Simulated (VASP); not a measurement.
# ScCuO2 (R-3m) in VASP: settings compared

One crystal, ScCuO2, is run at these levels: PBE, LDA; tasks: single point.

All numbers are computed with VASP 6.6.1; they aren't measurements. Logs are shortened: lines on timing, memory, paths and dates and some standing lists are left out, and cuts for length are marked.

### 1 Starting point

Symmetry: R-3m, No. 166, trigonal system. Conventional cell: a = 3.216 Å, b = 3.216 Å, c = 17.089 Å, α = 90.00°, β = 90.00°, γ = 120.00°. Cu (site symmetry -3m) has 2 O at 1.80 Å as nearest neighbours. Sc (site symmetry -3m) has 6 O at 2.13 Å as nearest neighbours. O (site symmetry 3m) has 1 Cu at 1.80 Å as nearest neighbours.

### 2 Single point, PBE

Input file INCAR:

```
SYSTEM = ScCuO2
PREC = Accurate ; ENCUT = 500
EDIFF = 1E-6 ; ISMEAR = 0
SIGMA = 0.02 ; LREAL = .FALSE.
LASPH = .TRUE. ; NELM = 100
ALGO = Fast ; ISIF = 2
LWAVE = .FALSE. ; LCHARG = .TRUE.
GGA = PE ; LELF = .TRUE.
LVHAR = .TRUE. ; NBANDS = 25
```

Input file KPOINTS:

```
regular mesh
0
G
  5 5 5
  0 0 0
```

Input file POSCAR:

```
ScCuO2
1.0
    1.6077500000      0.9282348953      5.6963333333
   -1.6077500000      0.9282348953      5.6963333333
    0.0000000000     -1.8564697906      5.6963333333
Cu Sc O
1 1 2
Direct
    0.0000000000      0.0000000000      0.0000000000
    0.5000000000      0.5000000000      0.5000000000
    0.8948000000      0.8948000000      0.8948000000
    0.1052000000      0.1052000000      0.1052000000
```

Potentials or basis: VASP PAW PBE potentials, release 64 (Cu_GW, Sc_sv_GW, O_GW).

The run is started by

```
> cat potpaw_PBE.64/Cu_GW/POTCAR potpaw_PBE.64/Sc_sv_GW/POTCAR potpaw_PBE.64/O_GW/POTCAR > POTCAR
> mpirun -np 1 vasp_std > vasp.out
```

OUTCAR:

```text
SYSTEM = ScCuO2
   PREC = Accurate
   ENCUT = 500
   EDIFF = 1E-6
   ISMEAR = 0
   LREAL = .FALSE.
   LASPH = .TRUE.
   NELM = 100
   ISIF = 2
   GGA = PE

 ion  position               nearest neighbor table
   1  0.000  0.000  0.000-   3 1.80   4 1.80
   2  0.500  0.500  0.500-   4 2.13   4 2.13   3 2.13   3 2.13   4 2.13   3 2.13
   3  0.895  0.895  0.895-   1 1.80   2 2.13   2 2.13   2 2.13
   4  0.105  0.105  0.105-   1 1.80   2 2.13   2 2.13   2 2.13

  LATTYP: Found a trigonal (rhomboedric) cell.
 ALAT       =     5.9912180337
 COS(alpha) =     0.8559753652

  Lattice vectors:

 A1 = (   1.6077500000,   0.9282348953,   5.6963333333)
 A2 = (  -1.6077500000,   0.9282348953,   5.6963333333)
 A3 = (   0.0000000000,  -1.8564697906,   5.6963333333)

Analysis of symmetry for initial positions (statically):
=====================================================================
 Subroutine PRICEL returns:
 Original cell was already a primitive cell.

 Routine SETGRP: Setting up the symmetry group for a
 trigonal (rhombohedral) supercell.

 Subroutine GETGRP returns: Found 12 space group operations
 (whereof 12 operations were pure point group operations)
 out of a pool of 12 trial point group operations.

The static configuration has the point symmetry D_3d.

Analysis of symmetry for dynamics (positions and initial velocities):
=====================================================================
 Subroutine PRICEL returns:
 Original cell was already a primitive cell.

 Routine SETGRP: Setting up the symmetry group for a
 trigonal (rhombohedral) supercell.

 Subroutine GETGRP returns: Found 12 space group operations
 (whereof 12 operations were pure point group operations)
 out of a pool of 12 trial point group operations.

The dynamic configuration has the point symmetry D_3d.

 Subroutine INISYM returns: Found 12 space group operations
 (whereof 12 operations are pure point group operations),
 and found     1 'primitive' translations

----------------------------------------------------------------------------------------

                                     Primitive cell

  volume of cell :      51.0062

  direct lattice vectors                    reciprocal lattice vectors
     1.607750000  0.928234895  5.696333333     0.310993625  0.179552253  0.058517175
    -1.607750000  0.928234895  5.696333333    -0.310993625  0.179552253  0.058517175
     0.000000000 -1.856469791  5.696333333     0.000000000 -0.359104506  0.058517175

  length of vectors
     5.991218034  5.991218034  5.991218034     0.363841045  0.363841045  0.363841045

  position of ions in fractional coordinates (direct lattice)
     0.000000000  0.000000000  0.000000000
     0.500000000  0.500000000  0.500000000
     0.894800000  0.894800000  0.894800000
     0.105200000  0.105200000  0.105200000

  ion indices of the primitive-cell ions
   primitive index   ion index
                 1           1
                 2           2
                 3           3
                 4           4

----------------------------------------------------------------------------------------

 KPOINTS: regular mesh

Automatic generation of k-mesh.
 Grid dimensions read from file:
 generate k-points for:    5    5    5

 Generating k-lattice:

  Cartesian coordinates                     Fractional coordinates (reciprocal lattice)
     0.062198725  0.035910451  0.011703435     0.200000000 -0.000000000  0.000000000
    -0.062198725  0.035910451  0.011703435    -0.000000000  0.200000000  0.000000000
     0.000000000 -0.071820901  0.011703435     0.000000000  0.000000000  0.200000000

  Length of vectors
     0.072768209  0.072768209  0.072768209

  Shift w.r.t. Gamma in fractional coordinates (k-lattice)
     0.000000000  0.000000000  0.000000000

 Subroutine IBZKPT returns following result:
 ===========================================

 Found     19 irreducible k-points:

 Following reciprocal coordinates:
            Coordinates               Weight
  0.000000  0.000000  0.000000      1.000000
  0.200000  0.000000  0.000000      6.000000
  0.400000  0.000000  0.000000      6.000000
  0.200000  0.200000  0.000000      6.000000
  0.400000  0.200000  0.000000     12.000000
 -0.400000  0.200000 -0.000000     12.000000
[... 11 lines left out ...]
  0.400000  0.400000  0.400000      2.000000
 -0.400000  0.400000  0.400000      6.000000
   k-points           NKPTS =     19   k-points in BZ     NKDIM =     19   number of bands    NBANDS=     25
   number of dos      NEDOS =    301   number of ions     NIONS =      4
   total plane-waves  NPLWV = 110592
   dimension x,y,z NGX =    48 NGY =   48 NGZ =   48
   dimension x,y,z NGXF=    96 NGYF=   96 NGZF=   96
   ions per type =               1   1   2
   NGX,Y,Z   is equivalent  to a cutoff of  13.32, 13.32, 13.32 a.u.
   NGXF,Y,Z  is equivalent  to a cutoff of  26.64, 26.64, 26.64 a.u.
 SYSTEM =  ScCuO2
   PREC   = accura    normal or accurate (medium, high low for compatibility)
   ISTART =      0    job   : 0-new  1-cont  2-samecut
   ICHARG =      2    charge: 1-file 2-atom 10-const
   ISPIN  =      1    spin polarized calculation?
   LNONCOLLINEAR =      F non collinear calculations
   LSORBIT =      F    spin-orbit coupling
   LASPH  =      T    aspherical Exc in radial PAW
   ENCUT  =  500.0 eV  36.75 Ry    6.06 a.u.  10.92 10.92 10.92*2*pi/ulx,y,z
   NELM   =    100;   NELMIN=  2; NELMDL= -5     # of ELM steps
   EDIFF  = 0.1E-05   stopping-criterion for ELM
   LREAL  =      F    real-space projection
   EDIFFG = 0.1E-04   stopping-criterion for IOM
   NSW    =      0    number of steps for IOM
   IBRION =     -1    ionic relax: 0-MD 1-quasi-New 2-CG
   NFREE  =      0    steps in history (QN), initial steepest desc. (CG)
   ISIF   =      2    stress and relaxation
   ISYM   =      2    0-nonsym 1-usesym 2-fastsym
   POTIM  = 0.5000    time-step for ionic-motion
   TEBEG  =    0.0;   TEEND  =   0.0 temperature during run
   PSTRESS=    0.0 pullay stress
   NELECT =      34.0000    total number of electrons
   NUPDOWN=      -1.0000    fix difference up-down
   EMIN   =  10.00;   EMAX   =-10.00  energy-range for DOS
   EFERMI =   0.00;   METHOD = LEGACY
   ISMEAR =     0;   SIGMA  =   0.02  broadening in eV -4-tet -1-fermi 0-gaus
   EFERMI_NEDOS =   21; number of points for ismear=-14 and -15
   IALGO  =     68    algorithm
   IMIX   =      4    mixing-type and parameters
     AMIX     =   0.40;   BMIX     =  1.00
     AMIX_MAG =   1.60;   BMIX_MAG =  1.00
  volume/ion in A,a.u.               =      12.75        86.05
  Fermi-wavevector in a.u.,A,eV,Ry     =   1.430079  2.702458 27.825639  2.045127
  Thomas-Fermi vector in A             =   2.549963
   LORBIT       =      0    0 simple, 1 ext, 2 COOP (PROOUT), +10 PAW based schemes
   GGA     = PE    functional components
   LHFCALC =     F    Hartree Fock is set to
   AEXX    =    0.0000 exact exchange contribution
   IVDW    =     0    specifies the selected vdW correction
   LEPSILON=     F    determine dielectric tensor
   LRPA    =     F    only Hartree local field effects (RPA)
 non-spin polarized calculation
 RMM-DIIS sequential band-by-band and
 Gauss-broadening in eV      SIGMA  =   0.02
  energy-cutoff  :      500.00
  volume of cell :       51.01
 maximum number of plane-waves:      1307
 NGX is ok and might be reduce to    48
   NGX = 21   NGY = 21   NGZ = 21

 number of electron      33.9999997 magnetization

 Free energy of the ion-electron system (eV)
  ---------------------------------------------------
  ext. energy  EPLUGINS =         0.00000000
  ---------------------------------------------------
  free energy    TOTEN  =       -31.94493700 eV

  energy without entropy =      -31.94493700  energy(sigma->0) =      -31.94493700

 E-fermi :   4.4675     XC(G=0): -10.7756

 val. band max:        4.3581432594   @ k =  -0.4000   0.2000  -0.0000
 cond. band min:       6.6313661828   @ k =  -0.4000   0.2000   0.2000
 fundamental gap:      2.2732229234
 Fermi energy:         4.4674869237

 k-point     1 :       0.0000    0.0000    0.0000
  band No.  band energies     occupation
      1     -44.5374      2.00000
      2     -23.3061      2.00000
      3     -22.9581      2.00000
      4     -22.9581      2.00000
      5     -14.3681      2.00000
      6     -13.1525      2.00000
[... 17 lines left out ...]
     24      11.3251      0.00000
     25      13.5390      0.00000

 k-point     2 :       0.2000    0.0000    0.0000
  band No.  band energies     occupation
      1     -44.5165      2.00000
      2     -23.2537      2.00000
      3     -23.1701      2.00000
      4     -22.9941      2.00000
      5     -14.0392      2.00000
      6     -13.2985      2.00000
[... 17 lines left out ...]
     24      12.9099      0.00000
     25      14.0221      0.00000

 k-point     3 :       0.4000    0.0000    0.0000
  band No.  band energies     occupation
      1     -44.4826      2.00000
      2     -23.5032      2.00000
      3     -23.1515      2.00000
      4     -23.0517      2.00000
      5     -13.6637      2.00000
      6     -13.3865      2.00000
[... 17 lines left out ...]
     24      11.3370      0.00000
     25      15.0975      0.00000

 k-point     4 :       0.2000    0.2000    0.0000
  band No.  band energies     occupation
      1     -44.5165      2.00000
      2     -23.2536      2.00000
      3     -23.1702      2.00000
      4     -22.9941      2.00000
      5     -14.0378      2.00000
      6     -13.3016      2.00000
[... 17 lines left out ...]
     24      12.4273      0.00000
     25      14.5542      0.00000
[... 337 lines left out ...]
 k-point    17 :      -0.4000   -0.4000    0.2000
  band No.  band energies     occupation
      1     -44.4826      2.00000
      2     -23.5020      2.00000
      3     -23.1519      2.00000
      4     -23.0518      2.00000
      5     -13.8187      2.00000
      6     -13.2236      2.00000
[... 17 lines left out ...]
     24      11.9942      0.00000
     25      13.5640      0.00000

 k-point    18 :       0.4000    0.4000    0.4000
  band No.  band energies     occupation
      1     -44.5374      2.00000
      2     -23.3086      2.00000
      3     -22.9582      2.00000
      4     -22.9582      2.00000
      5     -14.1906      2.00000
      6     -13.3783      2.00000
[... 17 lines left out ...]
     24      10.4036      0.00000
     25      13.6804      0.00000

 k-point    19 :      -0.4000    0.4000    0.4000
  band No.  band energies     occupation
      1     -44.5165      2.00000
      2     -23.2553      2.00000
      3     -23.1696      2.00000
      4     -22.9941      2.00000
      5     -13.8453      2.00000
      6     -13.5218      2.00000
[... 17 lines left out ...]
     24      11.5509      0.00000
     25      15.4319      0.00000

------------------------ aborting loop because EDIFF is reached ----------------------------------------

  FORCE on cell =-STRESS in cart. coord.  units (eV):
  Direction    XX          YY          ZZ          XY          YZ          ZX
  --------------------------------------------------------------------------------------
  -------------------------------------------------------------------------------------
  Total        0.2097487      0.2097487      1.6776845      0.0000000      0.0000000      0.0000000
  in kB        6.5885025      6.5885025     52.6984476      0.0000000      0.0000000      0.0000000
  external PRESSURE =      21.9584842 kB  Pullay stress =       0.0000000 kB

 VOLUME and BASIS-vectors are now :
 -----------------------------------------------------------------------------
  energy-cutoff  :      500.00
  volume of cell :       51.01
      direct lattice vectors                 reciprocal lattice vectors
     1.607750000  0.928234895  5.696333333     0.310993625  0.179552253  0.058517175
    -1.607750000  0.928234895  5.696333333    -0.310993625  0.179552253  0.058517175
     0.000000000 -1.856469791  5.696333333     0.000000000 -0.359104506  0.058517175

 POSITION                                       TOTAL-FORCE (eV/Angst)
 -----------------------------------------------------------------------------------
      0.00000      0.00000      0.00000         0.000000      0.000000     -0.000000
      0.00000      0.00000      8.54450         0.000000      0.000000      0.000000
      0.00000      0.00000     15.29124         0.000000      0.000000     -0.908658
      0.00000      0.00000      1.79776         0.000000     -0.000000      0.908658
 -----------------------------------------------------------------------------------
    total drift:                               -0.000000      0.000000     -0.000000

  FREE ENERGIE OF THE ION-ELECTRON SYSTEM (eV)
  ---------------------------------------------------
  free  energy   TOTEN  =       -31.9449369981 eV

  energy  without entropy=      -31.9449369981  energy(sigma->0) =      -31.94493700
```

It took 2.5 min on 1 thread of Intel Xeon Platinum 8488C (Sapphire Rapids), shared host; peak memory 0.35 GiB.

Results:

```
Free energy            : -31.9449 eV
Pressure               : 2.2 GPa
Largest force          : 0.909 eV/Å
Band gap on the k mesh : 2.27 eV, indirect (least direct gap 2.51 eV)
```

Forces on the atoms (eV/Å):
```
Cu   0.000  0.000  0.000
Sc   0.000  0.000  0.000
O    0.000  0.000 -0.909
O    0.000  0.000  0.909
```

Caveat: the k mesh is coarse (spacing up to 0.46 Å⁻¹), so the values aren't converged; the cutoff is under 1.25 times the usual one of these potentials, so pressure, stress and relaxed cells hold a basis-set (Pulay) error; an odd mesh through Γ misses points on the zone boundary, where band edges often lie.

### 3 Single point, LDA

Input file INCAR:

```
SYSTEM = ScCuO2
PREC     = Accurate       ! precision mode
ENCUT    = 1400           ! plane-wave cutoff, eV
EDIFF    = 1E-8           ! SCF threshold, eV
ISMEAR   = 0              ! smearing method
SIGMA    = 0.02           ! smearing width, eV
LREAL    = .FALSE.        ! projectors in reciprocal space
LASPH    = .TRUE.         ! aspherical terms in the spheres
NELM     = 100            ! most SCF steps
ALGO     = Normal         ! electronic algorithm
ISIF     = 2              ! what is computed and relaxed
LWAVE    = .FALSE.        ! write WAVECAR
LCHARG   = .FALSE.        ! write CHGCAR
GGA      = CA             ! functional
ADDGRID  = .FALSE.
```

Input file KPOINTS:

```
regular mesh
0
G
  7 7 7
  0 0 0
```

POSCAR is that of step 2.

Potentials or basis: VASP PAW LDA potentials, release 64 (Cu, Sc_sv, O_h).

The run is started by

```
> cat potpaw_LDA.64/Cu/POTCAR potpaw_LDA.64/Sc_sv/POTCAR potpaw_LDA.64/O_h/POTCAR > POTCAR
> mpirun -np 1 vasp_std > vasp.out
```

Run time: 14 min. Hardware: 1 thread of Intel Xeon Platinum 8559C (Emerald Rapids), shared host; peak memory 0.89 GiB.

The run converged. Its results:

```
Free energy            : -32.5817 eV
Pressure               : -6.7 GPa
Largest force          : 0.684 eV/Å
Band gap on the k mesh : 2.20 eV, indirect (least direct gap 2.32 eV)
```

Forces in eV/Å, atoms in the order of the input:
```
Cu   0.000  0.000  0.000
Sc   0.000  0.000  0.000
O    0.000  0.000 -0.684
O    0.000  0.000  0.684
```

Stress tensor (GPa, compression positive):
```
-6.61  0.00  0.00
 0.00 -6.61  0.00
 0.00  0.00 -7.00
```

Levels at points of the mesh, in eV from the valence-band top:
```
           k point  band 15  band 16  band 17  band 18  band 19  band 20
(0.00, 0.00, 0.00)    -1.30    -0.88    -0.88     2.60     3.28     3.28
```

Caveat: an odd mesh through Γ misses points on the zone boundary, where band edges often lie.
